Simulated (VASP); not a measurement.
# YAu (Pm-3m) in VASP: a series of runs, part 2 of 2

VASP 6.6.1. Earlier steps stand in the parts before.

### 5 Single point, PBEsol (10.14 Å³/atom)

This run uses another cell than the first one, of 10.14 Å³/atom.

INCAR reads:

```
SYSTEM = YAu
  PREC = Accurate
  ENCUT = 520
  EDIFF = 1E-7
  ISMEAR = -1
  SIGMA = 0.05
  LREAL = .False.
  LASPH = .True.
  NELM = 60
  ALGO = Normal
  ISIF = 2
  LWAVE = .False.
  LCHARG = .True.
  GGA = PS
  LELF = .True.
  LVHAR = .True.
  NBANDS = 18
```

KPOINTS reads:

```
Automatic mesh
0
Gamma
  10 10 10
  0 0 0
```

POSCAR reads:

```
YAu
1.0
    2.7272952699      0.0000000000      0.0000000000
    0.0000000000      2.7272952699      0.0000000000
    0.0000000000      0.0000000000      2.7272952699
Y Au
1 1
Direct
    0.5000000000      0.5000000000      0.5000000000
    0.0000000000      0.0000000000      0.0000000000
```

Potentials or basis: VASP PAW PBE potentials, release 64 (Y_sv, Au).

Command:

```sh
$ cat potpaw_PBE.64/Y_sv/POTCAR potpaw_PBE.64/Au/POTCAR > POTCAR
$ mpirun -np 1 vasp_std > vasp.out
```

OUTCAR:

```text
SYSTEM = YAu
   PREC = Accurate
   ENCUT = 520
   EDIFF = 1E-7
   ISMEAR = -1
   LREAL = .False.
   LASPH = .True.
   NELM = 60
   ISIF = 2
   GGA = PS

 ion  position               nearest neighbor table
   1  0.500  0.500  0.500-   2 2.36   2 2.36   2 2.36   2 2.36   2 2.36   2 2.36   2 2.36   2 2.36

   2  0.000  0.000  0.000-   1 2.36   1 2.36   1 2.36   1 2.36   1 2.36   1 2.36   1 2.36   1 2.36

  LATTYP: Found a simple cubic cell.
 ALAT       =     2.7272952699

  Lattice vectors:

 A1 = (   2.7272952699,   0.0000000000,   0.0000000000)
 A2 = (   0.0000000000,   2.7272952699,   0.0000000000)
 A3 = (   0.0000000000,   0.0000000000,   2.7272952699)

Analysis of symmetry for initial positions (statically):
=====================================================================
 Subroutine PRICEL returns:
 Original cell was already a primitive cell.

 Routine SETGRP: Setting up the symmetry group for a
 simple cubic supercell.

 Subroutine GETGRP returns: Found 48 space group operations
 (whereof 48 operations were pure point group operations)
 out of a pool of 48 trial point group operations.

The static configuration has the point symmetry O_h .

Analysis of symmetry for dynamics (positions and initial velocities):
=====================================================================
 Subroutine PRICEL returns:
 Original cell was already a primitive cell.

 Routine SETGRP: Setting up the symmetry group for a
 simple cubic supercell.

 Subroutine GETGRP returns: Found 48 space group operations
 (whereof 48 operations were pure point group operations)
 out of a pool of 48 trial point group operations.

The dynamic configuration has the point symmetry O_h .

 Subroutine INISYM returns: Found 48 space group operations
 (whereof 48 operations are pure point group operations),
 and found     1 'primitive' translations

----------------------------------------------------------------------------------------

                                     Primitive cell

  volume of cell :      20.2860

  direct lattice vectors                    reciprocal lattice vectors
     2.727295270  0.000000000  0.000000000     0.366663636  0.000000000  0.000000000
     0.000000000  2.727295270  0.000000000     0.000000000  0.366663636  0.000000000
     0.000000000  0.000000000  2.727295270     0.000000000  0.000000000  0.366663636

  length of vectors
     2.727295270  2.727295270  2.727295270     0.366663636  0.366663636  0.366663636

  position of ions in fractional coordinates (direct lattice)
     0.500000000  0.500000000  0.500000000
     0.000000000  0.000000000  0.000000000

  ion indices of the primitive-cell ions
   primitive index   ion index
                 1           1
                 2           2

----------------------------------------------------------------------------------------

 KPOINTS: Automatic mesh

Automatic generation of k-mesh.
 Grid dimensions read from file:
 generate k-points for:   10   10   10

 Generating k-lattice:

  Cartesian coordinates                     Fractional coordinates (reciprocal lattice)
     0.036666364  0.000000000  0.000000000     0.100000000  0.000000000  0.000000000
     0.000000000  0.036666364  0.000000000     0.000000000  0.100000000  0.000000000
     0.000000000  0.000000000  0.036666364     0.000000000  0.000000000  0.100000000

  Length of vectors
     0.036666364  0.036666364  0.036666364

  Shift w.r.t. Gamma in fractional coordinates (k-lattice)
     0.000000000  0.000000000  0.000000000

 Subroutine IBZKPT returns following result:
 ===========================================

 Found     56 irreducible k-points:

 Following reciprocal coordinates:
            Coordinates               Weight
  0.000000  0.000000  0.000000      1.000000
  0.100000  0.000000  0.000000      6.000000
  0.200000  0.000000  0.000000      6.000000
  0.300000  0.000000  0.000000      6.000000
  0.400000  0.000000  0.000000      6.000000
  0.500000  0.000000  0.000000      3.000000
[... 16 lines left out ...]
  0.200000  0.100000  0.100000     24.000000
  0.300000  0.100000  0.100000     24.000000
 [... further k-points ...]
   k-points           NKPTS =     56   k-points in BZ     NKDIM =     56   number of bands    NBANDS=     18
   number of dos      NEDOS =    301   number of ions     NIONS =      2
   total plane-waves  NPLWV =   8000
   dimension x,y,z NGX =    20 NGY =   20 NGZ =   20
   dimension x,y,z NGXF=    40 NGYF=   40 NGZF=   40
   ions per type =               1   1
   NGX,Y,Z   is equivalent  to a cutoff of  12.19, 12.19, 12.19 a.u.
   NGXF,Y,Z  is equivalent  to a cutoff of  24.38, 24.38, 24.38 a.u.
 SYSTEM =  YAu
   PREC   = accura    normal or accurate (medium, high low for compatibility)
   ISTART =      0    job   : 0-new  1-cont  2-samecut
   ICHARG =      2    charge: 1-file 2-atom 10-const
   ISPIN  =      1    spin polarized calculation?
   LNONCOLLINEAR =      F non collinear calculations
   LSORBIT =      F    spin-orbit coupling
   LASPH  =      T    aspherical Exc in radial PAW
   ENCUT  =  520.0 eV  38.22 Ry    6.18 a.u.   5.07  5.07  5.07*2*pi/ulx,y,z
   NELM   =     60;   NELMIN=  2; NELMDL= -5     # of ELM steps
   EDIFF  = 0.1E-06   stopping-criterion for ELM
   LREAL  =      F    real-space projection
   EDIFFG = 0.1E-05   stopping-criterion for IOM
   NSW    =      0    number of steps for IOM
   IBRION =     -1    ionic relax: 0-MD 1-quasi-New 2-CG
   NFREE  =      0    steps in history (QN), initial steepest desc. (CG)
   ISIF   =      2    stress and relaxation
   ISYM   =      2    0-nonsym 1-usesym 2-fastsym
   POTIM  = 0.5000    time-step for ionic-motion
   TEBEG  =    0.0;   TEEND  =   0.0 temperature during run
   PSTRESS=    0.0 pullay stress
   NELECT =      22.0000    total number of electrons
   NUPDOWN=      -1.0000    fix difference up-down
   EMIN   =  10.00;   EMAX   =-10.00  energy-range for DOS
   EFERMI =   0.00;   METHOD = LEGACY
   ISMEAR =    -1;   SIGMA  =   0.05  broadening in eV -4-tet -1-fermi 0-gaus
   EFERMI_NEDOS =   21; number of points for ismear=-14 and -15
   IALGO  =     38    algorithm
   IMIX   =      4    mixing-type and parameters
     AMIX     =   0.40;   BMIX     =  1.00
     AMIX_MAG =   1.60;   BMIX_MAG =  1.00
  volume/ion in A,a.u.               =      10.14        68.45
  Fermi-wavevector in a.u.,A,eV,Ry     =   1.681965  3.178453 38.490957  2.829006
  Thomas-Fermi vector in A             =   2.765428
   LORBIT       =      0    0 simple, 1 ext, 2 COOP (PROOUT), +10 PAW based schemes
   GGA     = PS    functional components
   LHFCALC =     F    Hartree Fock is set to
   AEXX    =    0.0000 exact exchange contribution
   IVDW    =     0    specifies the selected vdW correction
   LEPSILON=     F    determine dielectric tensor
   LRPA    =     F    only Hartree local field effects (RPA)
 non-spin polarized calculation
  energy-cutoff  :      520.00
  volume of cell :       20.29
 maximum number of plane-waves:       558
   NGX = 11   NGY = 11   NGZ = 11

 number of electron      21.9999994 magnetization

 Free energy of the ion-electron system (eV)
  ---------------------------------------------------
  ext. energy  EPLUGINS =         0.00000000
  ---------------------------------------------------
  free energy    TOTEN  =         2.92467507 eV

  energy without entropy =        2.93240610  energy(sigma->0) =        2.92854058

 E-fermi :  17.2140     XC(G=0): -15.7454

 val. band max:       17.1734759019   @ k =   0.5000   0.5000   0.2000
 cond. band min:      17.2543463756   @ k =   0.4000   0.3000   0.0000
 fundamental gap:      0.0808704736
 Fermi energy:        17.2139593811

 k-point     1 :       0.0000    0.0000    0.0000
  band No.  band energies     occupation
      1     -26.1778      2.00000
      2      -4.8370      2.00000
      3      -4.8370      2.00000
      4      -4.8370      2.00000
      5       3.6950      2.00000
      6       3.6950      2.00000
[... 10 lines left out ...]
     17      29.0668      0.00000
     18      29.0668      0.00000
[... 463 lines left out ...]
 k-point    24 :       0.3000    0.1000    0.1000
  band No.  band energies     occupation
      1     -25.6066      2.00000
      2      -7.7760      2.00000
      3      -5.3982      2.00000
      4      -5.2723      2.00000
      5       5.1047      2.00000
      6       7.2227      2.00000
[... 10 lines left out ...]
     17      33.1425      0.00000
     18      33.4471      0.00000

 [... further k-points ...]

------------------------ aborting loop because EDIFF is reached ----------------------------------------

  FORCE on cell =-STRESS in cart. coord.  units (eV):
  Direction    XX          YY          ZZ          XY          YZ          ZX
  --------------------------------------------------------------------------------------
  -------------------------------------------------------------------------------------
  Total       51.2265306     51.2265306     51.2265306     -0.0000000      0.0000000      0.0000000
  in kB     4045.8432101   4045.8432101   4045.8432101     -0.0000000      0.0000000      0.0000000
  external PRESSURE =    4045.8432101 kB  Pullay stress =       0.0000000 kB

 VOLUME and BASIS-vectors are now :
 -----------------------------------------------------------------------------
  energy-cutoff  :      520.00
  volume of cell :       20.29
      direct lattice vectors                 reciprocal lattice vectors
     2.727295270  0.000000000  0.000000000     0.366663636  0.000000000  0.000000000
     0.000000000  2.727295270  0.000000000     0.000000000  0.366663636  0.000000000
     0.000000000  0.000000000  2.727295270     0.000000000  0.000000000  0.366663636

 POSITION                                       TOTAL-FORCE (eV/Angst)
 -----------------------------------------------------------------------------------
      1.36365      1.36365      1.36365         0.000000      0.000000      0.000000
      0.00000      0.00000      0.00000         0.000000      0.000000      0.000000
 -----------------------------------------------------------------------------------
    total drift:                                0.000000      0.000000      0.000000

  FREE ENERGIE OF THE ION-ELECTRON SYSTEM (eV)
  ---------------------------------------------------
  free  energy   TOTEN  =         2.9246750716 eV

  energy  without entropy=        2.9324060983  energy(sigma->0) =        2.92854058
```

OSZICAR:

```text
N       E                     dE             d eps       ncg     rms          rms(c)
DAV:   1     0.134795455275E+03    0.13480E+03   -0.11968E+04  2072   0.129E+03
DAV:   2     0.704708389968E+01   -0.12775E+03   -0.12353E+03  2280   0.301E+02
DAV:   3     0.233073196034E+01   -0.47164E+01   -0.46087E+01  2630   0.491E+01
DAV:   4     0.224758323510E+01   -0.83149E-01   -0.83066E-01  2382   0.536E+00
DAV:   5     0.224631970519E+01   -0.12635E-02   -0.12634E-02  2446   0.529E-01    0.121E+02
DAV:   6     0.292834828816E+01    0.68203E+00   -0.16742E+00  2264   0.127E+01    0.662E+01
DAV:   7     0.293476908431E+01    0.64208E-02   -0.41052E-01  2924   0.339E+00    0.883E+00
DAV:   8     0.292362901287E+01   -0.11140E-01   -0.24034E-02  2266   0.123E+00    0.954E-01
DAV:   9     0.292458359195E+01    0.95458E-03   -0.10128E-02  2126   0.914E-01    0.501E-01
DAV:  10     0.292467297021E+01    0.89378E-04   -0.67073E-04  2342   0.192E-01    0.102E-01
DAV:  11     0.292467441369E+01    0.14435E-05   -0.14048E-04  2138   0.105E-01    0.123E-02
DAV:  12     0.292467513130E+01    0.71761E-06   -0.25614E-06  2264   0.144E-02    0.555E-03
DAV:  13     0.292467507164E+01   -0.59665E-07   -0.34223E-07  2196   0.505E-03
   1 F= 0.29246751E+01 E0= 0.29285406E+01  d E =-.773103E-02
```

stdout:

```text
POSCAR found type information on POSCAR Y Au
 POSCAR found :  2 types and       2 ions
 scaLAPACK will be used
 -----------------------------------------------------------------------------
|                                                                             |
|                                                                             |
|     You enforced a specific xc type in the INCAR file but a different       |
|     I HOPE YOU KNOW WHAT YOU ARE DOING!                                     |
|                                                                             |
 -----------------------------------------------------------------------------

 LDA part: xc-table for (Slater+PW92), standard interpolation
 POSCAR, INCAR and KPOINTS ok, starting setup
 FFT: planning ... GRIDC
 FFT: planning ... GRID_SOFT
 FFT: planning ... GRID
 WAVECAR not read
 entering main loop
```

Wall time 13 s (1 thread of Intel Xeon Platinum 8488C (Sapphire Rapids), shared host); peak memory 0.15 GiB.

Results:

| Item | Value |
| --- | --- |
| Free energy | 2.9247 eV |
| Pressure | 404.6 GPa |
| Band gap on the k mesh | zero (bands 11 and 12 overlap by 8.28 eV) |

Caveat: the cell stands under pressure; the PAW data sets were made with another functional, which shifts forces and pressure a little; spin-orbit coupling is left out, which moves the levels of the heavy elements.

### 6 The runs side by side

```csv
task,cell,gap on the mesh (eV),pressure (GPa)
relaxation of the atoms,"atoms relaxed from a = 2.916 Å, 2 atoms",none,196.9
single point,"a = 2.622 Å, 2 atoms",none,598.6
single point,"a = 2.727 Å, 2 atoms",none,404.6
```

Alike in all rows: level PBEsol; potentials or basis VASP PAW PBE potentials, release 64 (Y_sv, Au); no spin polarisation; k mesh 10 × 10 × 10; cutoff (eV) 520; smearing fermi-dirac 0.05 eV.

Caveats: the PAW data sets were made with another functional, which shifts forces and pressure a little; spin-orbit coupling is left out, which moves the levels of the heavy elements; the cell stands under pressure (at least some runs); the relaxation stopped at its first step, so nothing moved (at least some runs).

Absolute energies hang on the potentials; compare differences alone.
